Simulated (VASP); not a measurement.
**Input and output of a VASP PBE single-point calculation on CaCl₂ (strained database structure)**

INCAR

```
ISMEAR = -1
ISIF = 2
IBRION = -1
EDIFF = 1E-7
ENCUT = 520
LASPH = .TRUE.
GGA = PE
LELF = .TRUE.
NELM = 120
NSW = 0
LWAVE = .FALSE.
NBANDS = 33
LCHARG = .TRUE.
PREC = Accurate
LREAL = .FALSE.
SIGMA = 0.02
```

KPOINTS

```
KPOINTS created by Atomic Simulation Environment
0
Gamma
4 4 6
0 0 0
```

KPOINTS_OPT

```
special points
6
Reciprocal
0.0000000000 0.0000000000 0.0000000000 1
0.0000000000 0.5000000000 0.0000000000 1
0.5000000000 0.5000000000 0.0000000000 1
0.0000000000 0.0000000000 0.5000000000 1
0.0000000000 0.5000000000 0.5000000000 1
0.5000000000 0.5000000000 0.5000000000 1
```

POSCAR

```
Ca Cl
 1.0000000000000000
     6.4052387883000002    0.0000000000000000    0.0000000000000000
     0.0000000000000000    6.0644800847999996    0.0000000000000000
     0.0000000000000000    0.0000000000000000    4.1643899213999997
 Ca  Cl
   2   4
Cartesian
  3.2026193941500001  3.0322400423999993  2.0821949606999994
 -0.0000000000000000  0.0000000000000000  0.0000000000000000
  4.2026644891370015  4.4841457094442276  0.0000000000000000
  5.4051936933129987  1.4519056670442294  2.0821949606999994
  2.2025742991629986  1.5803343753557697  0.0000000000000000
  1.0000450949870010  4.6125744177557699  2.0821949606999994
```

VASP ran with the recommended PBE PAW datasets (48 valence electrons in the cell).

Command

```
mpirun -np 1 vasp_std
```

OSZICAR

```
N       E                     dE             d eps       ncg     rms          rms(c)
DAV:   1     0.436722274163E+03    0.43672E+03   -0.22290E+04  2376   0.133E+03
DAV:   2     0.853759640506E+01   -0.42818E+03   -0.41313E+03  3150   0.335E+02
DAV:   3    -0.246865929568E+02   -0.33224E+02   -0.33058E+02  3527   0.887E+01
DAV:   4    -0.259217136260E+02   -0.12351E+01   -0.12327E+01  4070   0.163E+01
DAV:   5    -0.259655387239E+02   -0.43825E-01   -0.43817E-01  3559   0.210E+00    0.669E+00
DAV:   6    -0.255123592215E+02    0.45318E+00   -0.11538E+00  3054   0.398E+00    0.456E+00
DAV:   7    -0.255174888099E+02   -0.51296E-02   -0.40020E-01  3286   0.272E+00    0.202E+00
DAV:   8    -0.255417489557E+02   -0.24260E-01   -0.50231E-02  3083   0.126E+00    0.210E-01
DAV:   9    -0.255438192757E+02   -0.20703E-02   -0.35729E-03  3608   0.319E-01    0.112E-01
DAV:  10    -0.255449994651E+02   -0.11802E-02   -0.10390E-03  3335   0.159E-01    0.270E-02
DAV:  11    -0.255451612634E+02   -0.16180E-03   -0.22445E-04  3007   0.791E-02    0.171E-02
DAV:  12    -0.255451654933E+02   -0.42300E-05   -0.10658E-05  3647   0.154E-02    0.977E-03
DAV:  13    -0.255451695506E+02   -0.40573E-05   -0.43060E-06  3151   0.964E-03    0.365E-03
DAV:  14    -0.255451699885E+02   -0.43790E-06   -0.63199E-07  2736   0.381E-03    0.963E-04
DAV:  15    -0.255451699145E+02    0.74009E-07   -0.13445E-07  2435   0.189E-03
   1 F= -.25545170E+02 E0= -.25545170E+02  d E =-.996478E-12
       N       E                     dE             ncg
DAV:   1     0.276598703350E+04   -0.62915E+04      396
DAV:   2     0.230527377656E+03   -0.25355E+04      522
DAV:   3     0.298779353729E+02   -0.20065E+03      592
DAV:   4     0.223984978125E+02   -0.74794E+01      672
DAV:   5     0.221640220067E+02   -0.23448E+00      592
DAV:   6     0.221601687781E+02   -0.38532E-02      584
DAV:   7     0.221600509744E+02   -0.11780E-03      608
DAV:   8     0.221600478037E+02   -0.31708E-05      600
DAV:   9     0.221600476638E+02   -0.13990E-06      448
DAV:  10     0.221600476584E+02   -0.53387E-08      360
```

From OUTCAR

```
k-points           NKPTS =     36   k-points in BZ     NKDIM =     36   number of bands    NBANDS=     33

   NELECT =      48.0000    total number of electrons

   dimension x,y,z NGX =    48 NGY =   48 NGZ =   32
   dimension x,y,z NGXF=    96 NGYF=   96 NGZF=   64

  energy-cutoff  :      520.00
  volume of cell :      161.76
      direct lattice vectors                 reciprocal lattice vectors
     6.405238788  0.000000000  0.000000000     0.156122205  0.000000000  0.000000000
     0.000000000  6.064480085  0.000000000     0.000000000  0.164894597  0.000000000
     0.000000000  0.000000000  4.164389921     0.000000000  0.000000000  0.240131212

 k-points in reciprocal lattice and weights: KPOINTS created by Atomic Simulation Env
   0.00000000  0.00000000  0.00000000       0.010
   0.25000000  0.00000000  0.00000000       0.021
   0.50000000  0.00000000  0.00000000       0.010
   0.00000000  0.25000000  0.00000000       0.021
   0.25000000  0.25000000  0.00000000       0.042
   0.50000000  0.25000000  0.00000000       0.021
   0.00000000  0.50000000  0.00000000       0.010
   0.25000000  0.50000000  0.00000000       0.021
   ...

 E-fermi :   0.2109

 k-point     1 :       0.0000    0.0000    0.0000
  band No.  band energies     occupation
      1     -38.4853      2.00000
      2     -38.4837      2.00000
      3     -19.5760      2.00000
      4     -19.5747      2.00000
      5     -19.5177      2.00000
      6     -19.5171      2.00000
      7     -19.4966      2.00000
      8     -19.4893      2.00000
      9     -13.3540      2.00000
     10     -12.9432      2.00000
     11     -12.7697      2.00000
     12     -12.7500      2.00000
     13      -2.9204      2.00000
     14      -2.0723      2.00000
     15      -2.0279      2.00000
     16      -1.7269      2.00000
     17      -1.4412      2.00000
     18      -1.4158      2.00000
     19      -1.3833      2.00000
     20      -1.1766      2.00000
     21      -0.6597      2.00000
     22      -0.3936      2.00000
     23      -0.3158      2.00000
     24      -0.2542      2.00000
     25       5.2219      0.00000
     26       5.4554      0.00000
     27       5.9388      0.00000
     28       6.0662      0.00000
     29       6.3438      0.00000
     30       6.3576      0.00000
     31       6.7085      0.00000
     32       7.4806      0.00000
     33       7.5397      0.00000

 k-point     2 :       0.2500    0.0000    0.0000
  band No.  band energies     occupation
      1     -38.4851      2.00000
      2     -38.4839      2.00000
      3     -19.5687      2.00000
      4     -19.5670      2.00000
      5     -19.5261      2.00000
      6     -19.5249      2.00000
      7     -19.4955      2.00000
      8     -19.4903      2.00000
      9     -13.2838      2.00000
     10     -12.9741      2.00000
     11     -12.7861      2.00000
     12     -12.7804      2.00000
     13      -2.7328      2.00000
     14      -2.0695      2.00000
     15      -1.8926      2.00000
     16      -1.6643      2.00000
     17      -1.4827      2.00000
     18      -1.4079      2.00000
     19      -1.3124      2.00000
     20      -1.2683      2.00000
     21      -0.7697      2.00000
     22      -0.6775      2.00000
     23      -0.4389      2.00000
     24      -0.3419      2.00000
     25       5.3950      0.00000
     26       5.6158      0.00000
     27       6.2248      0.00000
     28       6.2631      0.00000
     29       6.4073      0.00000
     30       6.4504      0.00000
     31       6.8273      0.00000
     32       7.0091      0.00000
     33       7.7849      0.00000

 k-point     3 :       0.5000    0.0000    0.0000
  band No.  band energies     occupation
      1     -38.4845      2.00000
      2     -38.4845      2.00000
      3     -19.5547      2.00000
      4     -19.5547      2.00000
      5     -19.5393      2.00000
      6     -19.5393      2.00000
      7     -19.4929      2.00000
      8     -19.4929      2.00000
      9     -13.1157      2.00000
     10     -13.1157      2.00000
     11     -12.8001      2.00000
     12     -12.8001      2.00000
     13      -2.3272      2.00000
     14      -2.3272      2.00000
     15      -1.5404      2.00000
     16      -1.5404      2.00000
     17      -1.4584      2.00000
     18      -1.4584      2.00000
     19      -1.3456      2.00000
     20      -1.3456      2.00000
     21      -1.0199      2.00000
     22      -1.0199      2.00000
     23      -0.4656      2.00000
     24      -0.4656      2.00000
     25       5.6212      0.00000
     26       5.6212      0.00000
     27       6.5263      0.00000
     28       6.5263      0.00000
     29       6.5495      0.00000
     30       6.5495      0.00000
     31       7.0798      0.00000
     32       7.0798      0.00000
     33       7.5504      0.00000

 k-point     4 :       0.0000    0.2500    0.0000
  band No.  band energies     occupation
      1     -38.4851      2.00000
      2     -38.4839      2.00000
      3     -19.5683      2.00000
      4     -19.5676      2.00000
      5     -19.5255      2.00000
      6     -19.5254      2.00000
      7     -19.4955      2.00000
      8     -19.4903      2.00000
      9     -13.2762      2.00000
     10     -12.9364      2.00000
     11     -12.8392      2.00000
     12     -12.7754      2.00000
     13      -2.7613      2.00000
     14      -2.2257      2.00000
     15      -1.9766      2.00000
     16      -1.5478      2.00000
     17      -1.5107      2.00000
     18      -1.4716      2.00000
     19      -1.1930      2.00000
     20      -1.1405      2.00000
     21      -0.7385      2.00000
     22      -0.6790      2.00000
     23      -0.3592      2.00000
     24      -0.3349      2.00000
     25       5.4116      0.00000
     26       5.6549      0.00000
     27       6.1962      0.00000
     28       6.3692      0.00000
     29       6.4404      0.00000
     30       6.4655      0.00000
     31       6.8119      0.00000
     32       7.2641      0.00000
     33       7.7570      0.00000

 k-point     5 :       0.2500    0.2500    0.0000
  band No.  band energies     occupation
      1     -38.4849      2.00000
      2     -38.4841      2.00000
      3     -19.5768      2.00000
      4     -19.5549      2.00000
      5     -19.5391      2.00000
      6     -19.5167      2.00000
      7     -19.4947      2.00000
      8     -19.4911      2.00000
      9     -13.2256      2.00000
     10     -12.9806      2.00000
     11     -12.8371      2.00000
     12     -12.7869      2.00000
     13      -2.6670      2.00000
     14      -2.2736      2.00000
     15      -1.8434      2.00000
     16      -1.5065      2.00000
     17      -1.4544      2.00000
     18      -1.4515      2.00000
     19      -1.2011      2.00000
     20      -1.1521      2.00000
     21      -0.8571      2.00000
     22      -0.8206      2.00000
     23      -0.4596      2.00000
     24      -0.3989      2.00000
     25       5.4619      0.00000
     26       5.7087      0.00000
     27       6.2219      0.00000
     28       6.3738      0.00000
     29       6.4511      0.00000
     30       6.5241      0.00000
     31       6.9120      0.00000
     32       7.3854      0.00000
     33       7.5512      0.00000

 k-point     6 :       0.5000    0.2500    0.0000
  band No.  band energies     occupation
      1     -38.4845      2.00000
      2     -38.4845      2.00000
      3     -19.5697      2.00000
      4     -19.5697      2.00000
      5     -19.5244      2.00000
      6     -19.5244      2.00000
      7     -19.4929      2.00000
      8     -19.4929      2.00000
      9     -13.1023      2.00000
     10     -13.1023      2.00000
     11     -12.8143      2.00000
     12     -12.8143      2.00000
     13      -2.4518      2.00000
     14      -2.4518      2.00000
     15      -1.5084      2.00000
     16      -1.5084      2.00000
     17      -1.4737      2.00000
     18      -1.4737      2.00000
     19      -1.1573      2.00000
     20      -1.1573      2.00000
     21      -1.0028      2.00000
     22      -1.0028      2.00000
     23      -0.5213      2.00000
     24      -0.5213      2.00000
     25       5.6072      0.00000
     26       5.6072      0.00000
     27       6.3940      0.00000
     28       6.3940      0.00000
     29       6.5712      0.00000
     30       6.5712      0.00000
     31       6.9636      0.00000
     32       6.9636      0.00000
     33       7.7813      0.00000

 ...

  Total        2.1907661      2.2358937      1.6224661      0.0000000      0.0000000      0.0000000
  in kB       21.6983302     22.1452940     16.0696319      0.0000000      0.0000000      0.0000000
  external PRESSURE =      19.9710854 kB  Pullay stress =       0.0000000 kB

 POSITION                                       TOTAL-FORCE (eV/Angst)
 -----------------------------------------------------------------------------------
      3.20262      3.03224      2.08219         0.000000     -0.000000      0.000000
      0.00000      0.00000      0.00000         0.000000     -0.000000      0.000000
      4.20266      4.48415      0.00000        -0.012423      0.002293      0.000000
      5.40519      1.45191      2.08219         0.012423      0.002293      0.000000
      2.20257      1.58033      0.00000         0.012423     -0.002293     -0.000000
      1.00005      4.61257      2.08219        -0.012423     -0.002293      0.000000
 -----------------------------------------------------------------------------------
    total drift:                                0.000000     -0.000000      0.000000

  FREE ENERGIE OF THE ION-ELECTRON SYSTEM (eV)
  ---------------------------------------------------
  free  energy   TOTEN  =       -25.5451699145 eV

  energy  without entropy=      -25.5451699145  energy(sigma->0) =      -25.54516991
```

* gap between bands v and c: 5.48 eV
* least direct gap: 5.48 eV
* pressure: 2.0 GPa
* largest force: 0.01 eV/Å

Band v is the last that the valence electrons fill when counted band by band, and c is the next.

The run took about 3.3 min on one core of a shared host (Intel Xeon Platinum 8488C) and held 0.43 GiB at most.
